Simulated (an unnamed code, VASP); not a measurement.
# SrMn2As2 in two plane-wave programs, part 2 of 2

One calculation is typed for both programs; each brings its own data sets and cutoff. How far apart do they land? The cell is taken from a series of runs on this material, whose earlier steps may have relaxed, scaled, displaced or heated it; both programs get it as it stands.

VASP 6.6.1 and the unnamed code.

So far. Step 2 (unnamed code: single point, LDA): The run ends at a pressure of -4.28 GPa, with forces up to 0.47 eV/Å.

### 3. VASP: single point, LDA

Level of this step: LDA, spin-polarised from an antiferromagnetic start; plane waves and PAW (Sr_sv, As, Mn_pv) (VASP).

The same cell, functional (in two slightly different forms), mesh and smearing now go to VASP, with its own data sets and cutoff.

Lines of VASP's logs that name or quote its potential files are left out.

INCAR reads:

```
SYSTEM = SrMn2As2
PREC = Accurate
ENCUT = 400
EDIFF = 1E-06
NELM = 100
ISMEAR = 1
SIGMA = 0.1
LREAL = .FALSE.
ALGO = Normal
GGA = CA
NBANDS = 31
ISPIN = 2
MAGMOM = 0 0.01 -0.01 3.14 -3.14
LASPH = .TRUE.
LMAXMIX = 4
LORBIT = 11
LWAVE = .FALSE.
LCHARG = .FALSE.
KPAR = 2
ISIF = 2
```

POSCAR reads:

```
SrMn2As2
1.0
    4.0763099881      0.0000000000      0.0000000000
   -2.0381549941      3.5301880034      0.0000000000
    0.0000000000      0.0000000000      7.3514670000
Sr As Mn
1 2 2
Direct
    0.0000000000      0.0000000000      0.0000000000
    0.3333333333      0.6666666667      0.2820430000
    0.6666666667      0.3333333333      0.7179570000
    0.3333333333      0.6666666667      0.6123170000
    0.6666666667      0.3333333333      0.3876830000
```

KPOINTS reads:

```
Automatic mesh
0
Gamma
8 8 4
0 0 0
```

Potentials, in the order of the species: Sr_sv, As and Mn_pv (LDA family, release 64).

On the command line:

```
$ mpirun -np 2 vasp_std
```

Numbers of over 12 decimals in the logs are rounded to 6 here.

Output:

```text
[banner, memory and clock lines left out]
running    2 mpi-ranks, on    1 nodes
 distrk:  each k-point on    1 cores,    2 groups
 distr:  one band on    1 cores,    1 groups

 POSCAR found type information on POSCAR SrAsMn
 POSCAR found :  3 types and       5 ions
 LDA part: xc-table for (Slater(with rela. corr.)+CA(PZ))
 , standard interpolation
 POSCAR, INCAR and KPOINTS ok, starting setup
 FFT: planning ... GRIDC
 FFT: planning ... GRID_SOFT
 FFT: planning ... GRID
 WAVECAR not read
 entering main loop
       N       E                     dE             d eps       ncg     rms          rms(c)
DAV:   1     0.388253648763E+03    0.38825E+03   -0.21528E+04  4796   0.127E+03
DAV:   2    -0.106438398428E+02   -0.39890E+03   -0.38149E+03  4556   0.375E+02
DAV:   3    -0.374108899038E+02   -0.26767E+02   -0.25859E+02  5330   0.100E+02
DAV:   4    -0.384741007276E+02   -0.10632E+01   -0.10563E+01  6982   0.170E+01
DAV:   5    -0.384984610524E+02   -0.24360E-01   -0.24344E-01  5462   0.219E+00    0.285E+01
DAV:   6    -0.443411606098E+02   -0.58427E+01   -0.80053E+01  5548   0.679E+01    0.383E+01
DAV:   7    -0.347488546283E+02    0.95923E+01   -0.58718E+01  5280   0.619E+01    0.134E+01
DAV:   8    -0.350101716174E+02   -0.26132E+00   -0.44647E+00  5061   0.991E+00    0.837E+00
DAV:   9    -0.347648528032E+02    0.24532E+00   -0.10735E+00  5780   0.771E+00    0.332E+00
DAV:  10    -0.347782628449E+02   -0.13410E-01   -0.28669E-01  6289   0.327E+00    0.956E-01
DAV:  11    -0.347825558734E+02   -0.42930E-02   -0.24190E-02  5268   0.107E+00    0.428E-01
DAV:  12    -0.347826359675E+02   -0.80094E-04   -0.37399E-03  6202   0.368E-01    0.269E-01
DAV:  13    -0.347825484452E+02    0.87522E-04   -0.13286E-03  5767   0.331E-01    0.950E-02
DAV:  14    -0.347825243837E+02    0.24062E-04   -0.11087E-03  6104   0.223E-01    0.675E-02
DAV:  15    -0.347825186351E+02    0.57486E-05   -0.13396E-04  5028   0.979E-02    0.295E-02
DAV:  16    -0.347825160815E+02    0.25536E-05   -0.50200E-05  6166   0.446E-02    0.967E-03
DAV:  17    -0.347825165961E+02   -0.51460E-06   -0.44842E-06  4592   0.110E-02
   1 F= -.34782517E+02 E0= -.34782929E+02  d E =0.123598E-02  mag=     0.0000
```

From OUTCAR (step 3):

```text
ion  position               nearest neighbor table
   1  0.000  0.000  0.000-   2 3.14   3 3.14   3 3.14   2 3.14   3 3.14   2 3.14   4 3.70   5 3.70
                             5 3.70   4 3.70   4 3.70   5 3.70
   2  0.333  0.667  0.282-   4 2.43   5 2.48   5 2.48   5 2.48   1 3.14   1 3.14   1 3.14
   3  0.667  0.333  0.718-   5 2.43   4 2.48   4 2.48   4 2.48   1 3.14   1 3.14   1 3.14
   4  0.333  0.667  0.612-   2 2.43   3 2.48   3 2.48   3 2.48   5 2.88   5 2.88   5 2.88   1 3.70
                             1 3.70   1 3.70
   5  0.667  0.333  0.388-   3 2.43   2 2.48   2 2.48   2 2.48   4 2.88   4 2.88   4 2.88   1 3.70
                             1 3.70   1 3.70

  LATTYP: Found a hexagonal cell.
 ALAT       =     4.0763099881
 C/A-ratio  =     1.8034612239

 Subroutine GETGRP returns: Found 12 space group operations
 (whereof 12 operations were pure point group operations)

The static configuration has the point symmetry D_3d.

 Found     35 irreducible k-points:

   k-points           NKPTS =     35   k-points in BZ     NKDIM =     35   number of bands    NBANDS=     31

   dimension x,y,z NGX =    28 NGY =   28 NGZ =   48
   dimension x,y,z NGXF=    56 NGYF=   56 NGZF=   96

   ENCUT  =  400.0 eV  29.40 Ry    5.42 a.u.   6.65  6.65 11.99*2*pi/ulx,y,z

   NELECT =      46.0000    total number of electrons

 k-points in reciprocal lattice and weights: Automatic mesh
   0.00000000  0.00000000  0.00000000       0.004
   0.12500000  0.00000000  0.00000000       0.023
   0.25000000  0.00000000  0.00000000       0.023
   0.37500000  0.00000000  0.00000000       0.023
   0.50000000  0.00000000  0.00000000       0.012
   0.12500000  0.12500000  0.00000000       0.023
   0.25000000  0.12500000  0.00000000       0.047
   0.37500000  0.12500000  0.00000000       0.047
   0.25000000  0.25000000  0.00000000       0.023
[...]
0.25000000  0.25000000  0.50000000       0.023
   0.37500000  0.25000000  0.50000000       0.023

 average (electrostatic) potential at core
       1 -36.0273       2 -52.6248       3 -52.6248       4 -70.3145       5 -70.3145

 E-fermi :   4.9713

 spin component 1
 k-point     1 :       0.0000    0.0000    0.0000
  band No.  band energies     occupation
    ...
     17       2.1142      1.00000
     18       2.1142      1.00000
     19       3.2710      1.00000
     20       3.2710      1.00000
     21       4.4470      1.00000
     22       5.2220     -0.00113
     23       5.2220     -0.00113
     24       6.1241     -0.00000
     25       6.1241     -0.00000
     26       6.1974     -0.00000
    ...

 k-point     2 :       0.1250    0.0000    0.0000
  band No.  band energies     occupation
    ...
     18       2.1366      1.00000
     19       3.1220      1.00000
     20       3.2521      1.00000
     21       4.4023      1.00000
     22       4.8362      1.03341
     23       5.0550      0.00126
     24       5.4878     -0.00000
     25       6.0763     -0.00000
     26       6.4911     -0.00000
     27       6.8048     -0.00000
    ...

 k-point     3 :       0.2500    0.0000    0.0000
  band No.  band energies     occupation
    ...
     19       2.9143      1.00000
     20       3.2114      1.00000
     21       3.9544      1.00000
     22       4.3212      1.00000
     23       4.6195      1.00000
     24       5.0164      0.15816
     25       5.9829     -0.00000
     26       6.0741     -0.00000
     27       6.6519     -0.00000
     28       6.9915      0.00000
    ...

 k-point     4 :       0.3750    0.0000    0.0000
  band No.  band energies     occupation
    ...
     20       3.1816      1.00000
     21       3.4079      1.00000
     22       3.9848      1.00000
     23       4.1624      1.00000
     24       4.8236      1.02866
     25       5.7642     -0.00000
     26       5.8283     -0.00000
     27       5.9821     -0.00000
     28       6.7557     -0.00000
     29       7.8649      0.00000
    ...

 k-point     5 :       0.5000    0.0000    0.0000
  band No.  band energies     occupation
    ...
     20       3.1283      1.00000
     21       3.1763      1.00000
     22       3.7853      1.00000
     23       3.9537      1.00000
     24       4.8141      1.02437
     25       5.5792     -0.00000
     26       5.7382     -0.00000
     27       5.7939     -0.00000
     28       6.6991     -0.00000
     29       7.8601      0.00000
    ...

 k-point     6 :       0.1250    0.1250    0.0000
  band No.  band energies     occupation
    ...
     19       2.9807      1.00000
     20       3.1764      1.00000
     21       4.2417      1.00000
     22       4.2837      1.00000
     23       4.7040      1.00052
     24       5.1720     -0.00781
     25       5.9685     -0.00000
     26       6.2440     -0.00000
     27       6.7134     -0.00000
     28       7.0699      0.00000
    ...

  Total       -2.3699775     -2.3699775     -5.2905526      0.0000000      0.0000000      0.0000000
  in kB      -35.8934954    -35.8934954    -80.1258353      0.0000000      0.0000000      0.0000000
  external PRESSURE =     -50.6376087 kB  Pullay stress =       0.0000000 kB

  energy-cutoff  :      400.00
  volume of cell :      105.79
      direct lattice vectors                 reciprocal lattice vectors
     4.076309988  0.000000000  0.000000000     0.245319910  0.141635516  0.000000000
    -2.038154994  3.530188003  0.000000000     0.000000000  0.283271032  0.000000000
     0.000000000  0.000000000  7.351467000     0.000000000  0.000000000  0.136027272

 POSITION                                       TOTAL-FORCE (eV/Angst)
 -----------------------------------------------------------------------------------
      0.00000      0.00000      0.00000        -0.000000      0.000000     -0.000000
     -0.00000      2.35346      2.07343         0.000000     -0.000000      0.454418
      2.03815      1.17673      5.27804        -0.000000      0.000000     -0.454418
     -0.00000      2.35346      4.50143         0.000000     -0.000000     -0.516069
      2.03815      1.17673      2.85004        -0.000000      0.000000      0.516069
 -----------------------------------------------------------------------------------
    total drift:                               -0.000000      0.000000      0.000000

  FREE ENERGIE OF THE ION-ELECTRON SYSTEM (eV)
  ---------------------------------------------------
  free  energy   TOTEN  =       -34.7825165961 eV

  energy  without entropy=      -34.7837525800  energy(sigma->0) =      -34.78292859

 total charge
# of ion       s       p       d       tot
------------------------------------------
    1        2.015   5.765   0.253   8.033
    2        1.209   1.633   0.042   2.883
    3        1.209   1.633   0.042   2.883
    4        0.295   6.254   5.071  11.619
    5        0.295   6.254   5.071  11.619
--------------------------------------------------
tot          5.022  21.537  10.479  37.038

 magnetization (x)
# of ion       s       p       d       tot
------------------------------------------
    1        0.000   0.000   0.000   0.000
    2       -0.001   0.023  -0.009   0.013
    3        0.001  -0.023   0.009  -0.013
    4        0.032   0.043   3.086   3.161
    5       -0.032  -0.043  -3.086  -3.161
--------------------------------------------------
tot          0.000   0.000   0.000   0.000

[... 1 further part left out ...]
```

The magnetic state follows from one typed start and may not be the lowest. The k-mesh is coarse for a metal.

### 4. Comparison

Known differences besides the potentials themselves: VASP starts from the moments at which the unnamed code ended; the two LDA forms differ slightly; the data sets hold 70 valence electrons in the unnamed code (default PAW (the set named soft_2) files) and 46 in VASP; the cutoff is 420 eV in the unnamed code and 400 eV in VASP; VASP's log shows a relativistic correction to its local exchange, the unnamed code's none; site moments are counted in spheres of each program's own size. Total energies have different zeros and are not compared.

Both answers:

```csv
quantity,unnamed code,VASP,difference
pressure (GPa),-4.28,-5.06,+0.79
moment on Mn4 (μB),3.14,3.16,-0.02
moment on Mn5 (μB),-3.14,-3.16,+0.02
```

Forces (eV/Å; atoms numbered as in POSCAR):

```csv
atom,"unnamed code x, y, z","VASP x, y, z"
Sr1,"0.000, 0.000, 0.000","0.000, 0.000, 0.000"
As2,"0.000, 0.000, 0.351","0.000, 0.000, 0.454"
As3,"0.000, 0.000, -0.351","0.000, 0.000, -0.454"
Mn4,"0.000, 0.000, -0.470","0.000, 0.000, -0.516"
Mn5,"0.000, 0.000, 0.470","0.000, 0.000, 0.516"
```

The forces differ by 42 meV/Å r.m.s., which is 16.5 % of the r.m.s. force of 0.25 eV/Å (both taken over all components).

### 5. Further runs

Further runs change the set-up of one program: the unnamed code's method, potentials or start, or VASP's data sets, cutoff or form of LDA. The table gives the unnamed code less VASP for each quantity, since a change that brings one quantity closer may part another. Site moments also change with the sphere that a data set brings.

```
                                                                        run  r.m.s. force difference (meV/Å)  pressure (GPa)  moment on Mn4 (μB)  moment on Mn5 (μB)
                                                                   as above                               42            0.79              -0.022               0.022
VASP with the data sets Sr_sv_GW, As_GW and Mn_sv_GW and a cutoff of 620 eV                               38             1.0                0.10               -0.10
```

### 6. Results

```yaml
r_m_s_force_difference_single_point_lda: 17 % of the r.m.s. force
difference_in_pressure_single_point_lda: 0.79 GPa
```

**Reading.** The r.m.s. force difference is 17 % of the r.m.s. force (single point, LDA), beyond the 3 % picked in this series as the mark of a large difference. Single point, LDA, VASP with the data sets Sr_sv_GW, As_GW and Mn_sv_GW and a cutoff of 620 eV: the difference in pressure goes from 0.79 to 1.0 GPa; the difference in moment on Mn4 goes from -0.022 to 0.10 μB; the difference in moment on Mn5 goes from 0.022 to -0.10 μB. Such differences can come from data sets, numerical settings and the points named under the comparisons, not from the functional's error against experiment.

[Lines on the potential files, build, host, timing and source positions are cut from VASP's logs without a mark.]

[Logs are printed without paths, hosts, clocks, repeated set-up lines and the standing remarks that a program may print on its own settings, such as how far it seeks lower states.]

[Hosts, paths, dates, database ids (printed as entryN), source tags and the programs' standing remarks are cut or masked in the printed files.]
